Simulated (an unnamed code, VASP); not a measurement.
# AlBO3: VASP beside the unnamed code, part 2 of 2

One calculation is typed for both programs; each brings its own data sets. How far apart do they land? The cell is taken from a series of runs on this material, whose earlier steps may have relaxed, scaled, displaced or heated it; both programs get it as it stands.

VASP 6.6.1 and the unnamed code.

So far: Starting point; VASP: dielectric response, PBE.

## Step 3: unnamed code: dielectric response, PBE

Level of this step: the unnamed code beside VASP: Kohn-Sham DFT, plane waves, PBE (unnamed code).

The unnamed code runs on its default PAW (the set named soft_2) files.

The same cell, functional and mesh now go to the unnamed code, which takes its cutoff from its data sets.

The input, input.yaml:

```yaml
crystal:
  lattice:
    - [2.2319, 1.2885880658, 4.5816666667]
    - [-2.2319, 1.2885880658, 4.5816666667]
    - [0.0, -2.5771761316, 4.5816666667]
  atoms:
    - { symbol: Al, position: [0.0, 0.0, 0.0] }
    - { symbol: Al, position: [0.5, 0.5, 0.5] }
    - { symbol: B, position: [0.25, 0.25, 0.25] }
    - { symbol: B, position: [0.75, 0.75, 0.75] }
    - { symbol: O, position: [0.94098, 0.55902, 0.25] }
    - { symbol: O, position: [0.25, 0.94098, 0.55902] }
    - { symbol: O, position: [0.55902, 0.25, 0.94098] }
    - { symbol: O, position: [0.05902, 0.44098, 0.75] }
    - { symbol: O, position: [0.75, 0.05902, 0.44098] }
    - { symbol: O, position: [0.44098, 0.75, 0.05902] }
kpoints:
  mp_grid: { grid: [6, 6, 6] }
hamiltonian:
  xc: pbe
scf:
  occupations: { method: fixed }
dielectric: {}
```

Numbers of over 12 decimals in the logs are rounded to 6 here.

The log of the run:

```text
GPUs: using 1 of 1 available (devices: 1).
Engine: dft, x86_64-unknown-linux-gnu
Pseudopotentials: kind: paw
Pseudopotential: Al, paw, valence charge 3, recommended cutoff 420 eV (normal), Al.paw
Pseudopotential: B, paw, valence charge 3, recommended cutoff 420 eV (normal), B.paw
Pseudopotential: O, paw, valence charge 6, recommended cutoff 420 eV (normal), O.paw
Functional definition: PBE
  parameter kappa = 0.804
  parameter beta = 0.066725
  exchange = pbe_x(kappa = kappa, mu = beta*pi^2/3)
  correlation = pbe_c(beta = beta)
device memory: the entry about to start is reckoned to put 3.2 GiB on a device that reports 69.7 GiB free (of which the cap on the GPU budget leaves the run 24.0 GiB)
GPU FFT provider: cuFFT
GPU libraries: cuBLAS 13.8.1, cuFFT 12.4.0, cuSOLVER 12.3.2
Crystal: 10 atoms, lattice volume = 79.061 Å³
Basis set: ecut = 420 eV, 1539 PW (Γ), exchange–correlation on 72×72×72 points (8 copies of the dense FFT grid, shifted against one another)
Bands: 34, of which v1, the nominal top of the filled ones, is band 24 counted from 1 (23 counted from 0)
Symmetry: 12 space group operations
k-points: 68 of 216 (irreducible under 2 space group operations, time reversal used)
Non-local potential: Al, projectors of the file, l = 0: 2, l = 1: 2, l = 2: 1
Non-local potential: B, projectors of the file, l = 0: 2, l = 1: 2, l = 2: 1
Non-local potential: O, projectors of the file, l = 0: 2, l = 1: 2, l = 2: 1
PAW form: soft (Blöchl's): semilocal exchange-correlation on the pseudo side does not see the compensation charge
PAW one-centre angular grid: Al, 110 points (default); XC on 64 Gauss nodes
PAW one-centre angular grid: B, 110 points (default); XC on 64 Gauss nodes
PAW one-centre angular grid: O, 110 points (default); XC on 64 Gauss nodes
Initial density: superposition of atomic densities (neutral atoms: chi_scale 0, normalization atom), corrected by the library's trained network
Initial wavefunctions: pseudopotential atomic-orbital guess
GPU buffer pool allocated for 46656 grid points (all kernels)
GPU transforms: local potential and band sums: pruned to the plane-wave sphere, on 36×36×36
Functional: x = pbe(κ = 0.804, μ = 0.219515), c = pbe(β = 0.066725)
SCF iter   1: F=—  HF=-4803.394610 eV  |F-HF|=—  |Δ(HF+E_count)|=         —  Δρ=1.57e-3  dr2=7.04e-4  ethr=1.77e-3  ⟨swp⟩=5.0  Hψ=8809  notcnv=0  defer=536
preconditioner: auto → Resta (q_TF=auto, 2.511 Å⁻¹)  ε∞=3.6  [insulator: Δε(μ)=5.973 eV  Ē_g=18.006 eV  n_scr=20 (ndim 8)  ℏωp=28.9 eV  f_vac=0.000  ε∞_Penn≈3.6]
SCF iter   2: F=—  HF=-4803.397375 eV  |F-HF|=—  |Δ(HF+E_count)|=   2.77e-3  Δρ=8.62e-4  dr2=2.18e-4  ethr=1.47e-6  ⟨swp⟩=2.1  Hψ=4628  notcnv=0  defer=544
SCF iter   3: F=—  HF=-4803.398018 eV  |F-HF|=—  |Δ(HF+E_count)|=   6.43e-4  Δρ=2.87e-4  dr2=4.29e-5  ethr=4.54e-7  ⟨swp⟩=2.0  Hψ=3356  notcnv=0  defer=544
SCF iter   4: F=—  HF=-4803.397976 eV  |F-HF|=—  |Δ(HF+E_count)|=   4.19e-5  Δρ=7.42e-5  dr2=2.11e-6  ethr=8.94e-8  ⟨swp⟩=2.0  Hψ=3279  notcnv=0  defer=493
SCF iter   5: F=—  HF=-4803.398149 eV  |F-HF|=—  |Δ(HF+E_count)|=   1.73e-4  Δρ=2.01e-5  dr2=1.94e-7  ethr=4.39e-9  ⟨swp⟩=2.1  Hψ=3663  notcnv=0  defer=391
SCF iter   6: F=—  HF=-4803.398149 eV  |F-HF|=—  |Δ(HF+E_count)|=   2.03e-7  Δρ=3.44e-6  dr2=4.14e-9  ethr=4.05e-10  ⟨swp⟩=2.1  Hψ=3136  notcnv=0  defer=390
SCF iter   7: F=—  HF=-4803.398149 eV  |F-HF|=—  |Δ(HF+E_count)|=   3.93e-9  Δρ=7.29e-7  dr2=1.82e-10  ethr=8.62e-12  ⟨swp⟩=2.0  Hψ=3625  notcnv=0  defer=390
SCF iter   8: F=-4803.398149 eV  HF=-4803.398149 eV  |F-HF|=9.09e-13  |Δ(HF+E_count)|=  3.09e-11  Δρ=1.11e-7  dr2=4.47e-12  ethr=1.00e-12  ⟨swp⟩=11.5  Hψ=11151  notcnv=0
SCF 1 converged in 8 iterations: F = -4803.398149 eV  dr2 = 4.47e-12
  greatest PAW one-centre occupation: 0.862 electrons in one spin orbital (limit 2), on the O atom at site 9 (counted from 0), in its partial waves of l = 0
the response reads at least the filled bands of the reference SCF and the lowest empty band at each k-point, and that SCF's band table does not vouch for those bands. The notice of the band table in this run's record says why
device memory: the entry about to start is reckoned to put 0.5 GiB on a device that reports 65.8 GiB free (of which the cap on the GPU budget leaves the run 23.9 GiB)
NSCF: frozen V_eff on 1 k-points
device memory: the entry about to start is reckoned to put 0.5 GiB on a device that reports 65.7 GiB free (of which the cap on the GPU budget leaves the run 23.9 GiB)
NSCF: frozen V_eff on 1 k-points
device memory: the entry about to start is reckoned to put 0.5 GiB on a device that reports 65.7 GiB free (of which the cap on the GPU budget leaves the run 23.9 GiB)
NSCF: frozen V_eff on 1 k-points
device memory: the entry about to start is reckoned to put 0.5 GiB on a device that reports 65.7 GiB free (of which the cap on the GPU budget leaves the run 23.9 GiB)
NSCF: frozen V_eff on 1 k-points
device memory: the entry about to start is reckoned to put 0.5 GiB on a device that reports 65.4 GiB free (of which the cap on the GPU budget leaves the run 23.9 GiB)
NSCF: frozen V_eff on 1 k-points
device memory: the entry about to start is reckoned to put 0.1 GiB (of the 0.1 GiB reckoned in all, the device holds 0.1 GiB already) on a device that reports 65.4 GiB free (of which the cap on the GPU budget leaves the run 23.9 GiB)
device memory: the entry about to start is reckoned to put 1.6 GiB (of the 1.7 GiB reckoned in all, the device holds 0.1 GiB already) on a device that reports 65.4 GiB free (of which the cap on the GPU budget leaves the run 23.9 GiB)
DFPT response loops at Γ: preconditioner auto → none (the input reference at scf.mixing.eps_inf says where Resta's filter doesn't serve); β = 0.50; Broyden in place of MSR1
SCF converged after 8 iterations
Free energy (F): -4803.398149 eV
Harris-Foulkes:  -4803.398149 eV  (|F-HF|=9.09e-13)
Internal energy: -4803.398149 eV  (E = F + TS)
E sigma→0 (E₀):  -4803.398149 eV
Fermi energy:    7.348382 eV
--- Per-component energies (eV) ---
  E_band       = 2.702658
  E_kinetic    = 1223.777839
  E_local      = -2072.884503  (includes V_loc(G=0)·N_el)
  E_nonlocal   = 330.732600
  E_hartree    = 730.256212
  E_xc         = -591.565745
  E_vxc        = -706.280468  (∫ρ·V_xc dr)
  E_paw        = -2045.613119  (= ΣΔE_a)
  E_vpaw       = -233.170637  (= ΣTr[D̂ρ^β])
  E_aug_tail   = 0.015370  (compensation charges beyond the density's cutoff)
  E_ewald      = -2378.116803
  E_smearing   = -0.000000  (= −TS)
  E_closure    = 0.000000  (closes the sum)
  Σ components = -4803.398149   (vs F -4803.398149, Δ=0.00e0)
--- Band table (eV; the first three rows and the last of 68) ---
  k-point 0: bands = [... 20 lower, 6.2581, 6.4878, 7.3484, 7.3484, 13.5255, 13.8639, 15.9306, 18.4098, ... 6 higher]
  k-point 1: bands = [... 20 lower, 6.1649, 6.5966, 6.9636, 7.2833, 13.6212, 14.4362, 15.5387, 18.2199, ... 6 higher]
  k-point 2: bands = [... 20 lower, 5.9417, 6.3544, 6.8733, 7.1573, 13.9209, 14.8285, 15.6133, 17.7322, ... 6 higher]
  k-point 67: bands = [... 20 lower, 6.7007, 6.7007, 6.7007, 6.7007, 13.8603, 13.8603, 16.5906, 16.5906, ... 6 higher]
--- Dielectric response (ions clamped): 2 representative field directions + reference, on 68 of 216 k-points (Σ response iterations 15) ---
  k mesh reduced under 2 symmetry operations, with k and −k counted as one. Each operation leaves every solved perturbation unchanged. A smaller set is not considered because the run solves the response to a homogeneous field
  ε∞ (high-frequency dielectric tensor):
        3.308072     0.000000     0.000000
        0.000000     3.308072     0.000000
        0.000000     0.000000     3.019331
  Born effective charges Z* (e; rows j = field, columns β = displacement):
    site 0:
         3.21987   -0.23828    0.00000
         0.23828    3.21987    0.00000
         0.00000    0.00000    3.10346
    site 1:
         3.21987    0.23828    0.00000
        -0.23828    3.21987   -0.00000
         0.00000    0.00000    3.10346
    site 2:
         2.74036   -0.00000    0.00000
        -0.00000    2.74036    0.00000
         0.00000    0.00000    1.29311
    site 3:
         2.74036   -0.00000    0.00000
        -0.00000    2.74036    0.00000
         0.00000    0.00000    1.29311
    site 4:
        -2.36344   -0.00000   -0.00000
        -0.00000   -1.61005   -0.29434
        -0.00000   -0.23347   -1.46552
    site 5:
        -1.79839    0.32623    0.25490
         0.32623   -2.17509    0.14717
         0.20219    0.11673   -1.46552
    site 6:
        -1.79839   -0.32623   -0.25490
        -0.32623   -2.17509    0.14717
        -0.20219    0.11673   -1.46552
    site 7:
        -2.36344   -0.00000   -0.00000
        -0.00000   -1.61005   -0.29434
        -0.00000   -0.23347   -1.46552
    site 8:
        -1.79839    0.32623    0.25490
         0.32623   -2.17509    0.14717
         0.20219    0.11673   -1.46552
    site 9:
        -1.79839   -0.32623   -0.25490
        -0.32623   -2.17509    0.14717
        -0.20219    0.11673   -1.46552
  Z* charge neutrality: 1.223e-4 e pre-enforcement
  k-mesh period / interband length: 26.8 Å / 1.09 Å = 24.51 at k = (0.0000, 0.0000, 0.0000), direct gap 6.177 eV — 14 or more, which is no proof of convergence
```

The job ended after 25 s (1 × NVIDIA H100 80GB HBM3 (shared by up to 3 runs) with 3 threads of AMD EPYC 7R13 (Zen 3), shared host).

In the SCF lines HF is the Harris–Foulkes energy and dr2 the Hartree energy of the density residual, in eV; the loop may stop once dr2 is under the threshold and the program's other checks hold. Hψ counts applications of the Hamiltonian.

## Step 4: Comparison

Known differences besides the potentials themselves: fixed occupations in the unnamed code, narrow Gaussian smearing in VASP; the cutoff is 420 eV in the unnamed code and 520 eV in VASP. Total energies have different zeros and are not compared.

Both answers:

```
                                     quantity  unnamed  VASP  difference
                                        ε∞ xx    3.31   3.30     +0.22 %
                                        ε∞ yy    3.31   3.30     +0.22 %
                                        ε∞ zz    3.02   3.01     +0.28 %
Born charge of Al1 (mean of the diagonal) (e)    3.18   3.17       +0.02
 Born charge of B3 (mean of the diagonal) (e)    2.26   2.26        0.00
 Born charge of O5 (mean of the diagonal) (e)   -1.81  -1.81       -0.01
```

## Step 5: Results

```json
{"difference in ε∞ zz (dielectric response, PBE)": "0.28 %"}
```

The difference in ε∞ zz is 0.28 % (dielectric response, PBE), within the 5 % picked in this series as the mark of a large difference. How closely two codes agree says nothing of how well the functional describes the real material.

[Lines on the potential files, build, host, timing and source positions are cut from VASP's logs without a mark.]

[Logs are printed without paths, hosts, clocks, repeated set-up lines and the standing remarks that a program may print on its own settings, such as how far it seeks lower states.]

[Hosts, paths, dates, database ids (printed as entryN), source tags and the programs' standing remarks are cut or masked in the printed files.]

[VASP runs that did not converge can be left out without a line of their own.]
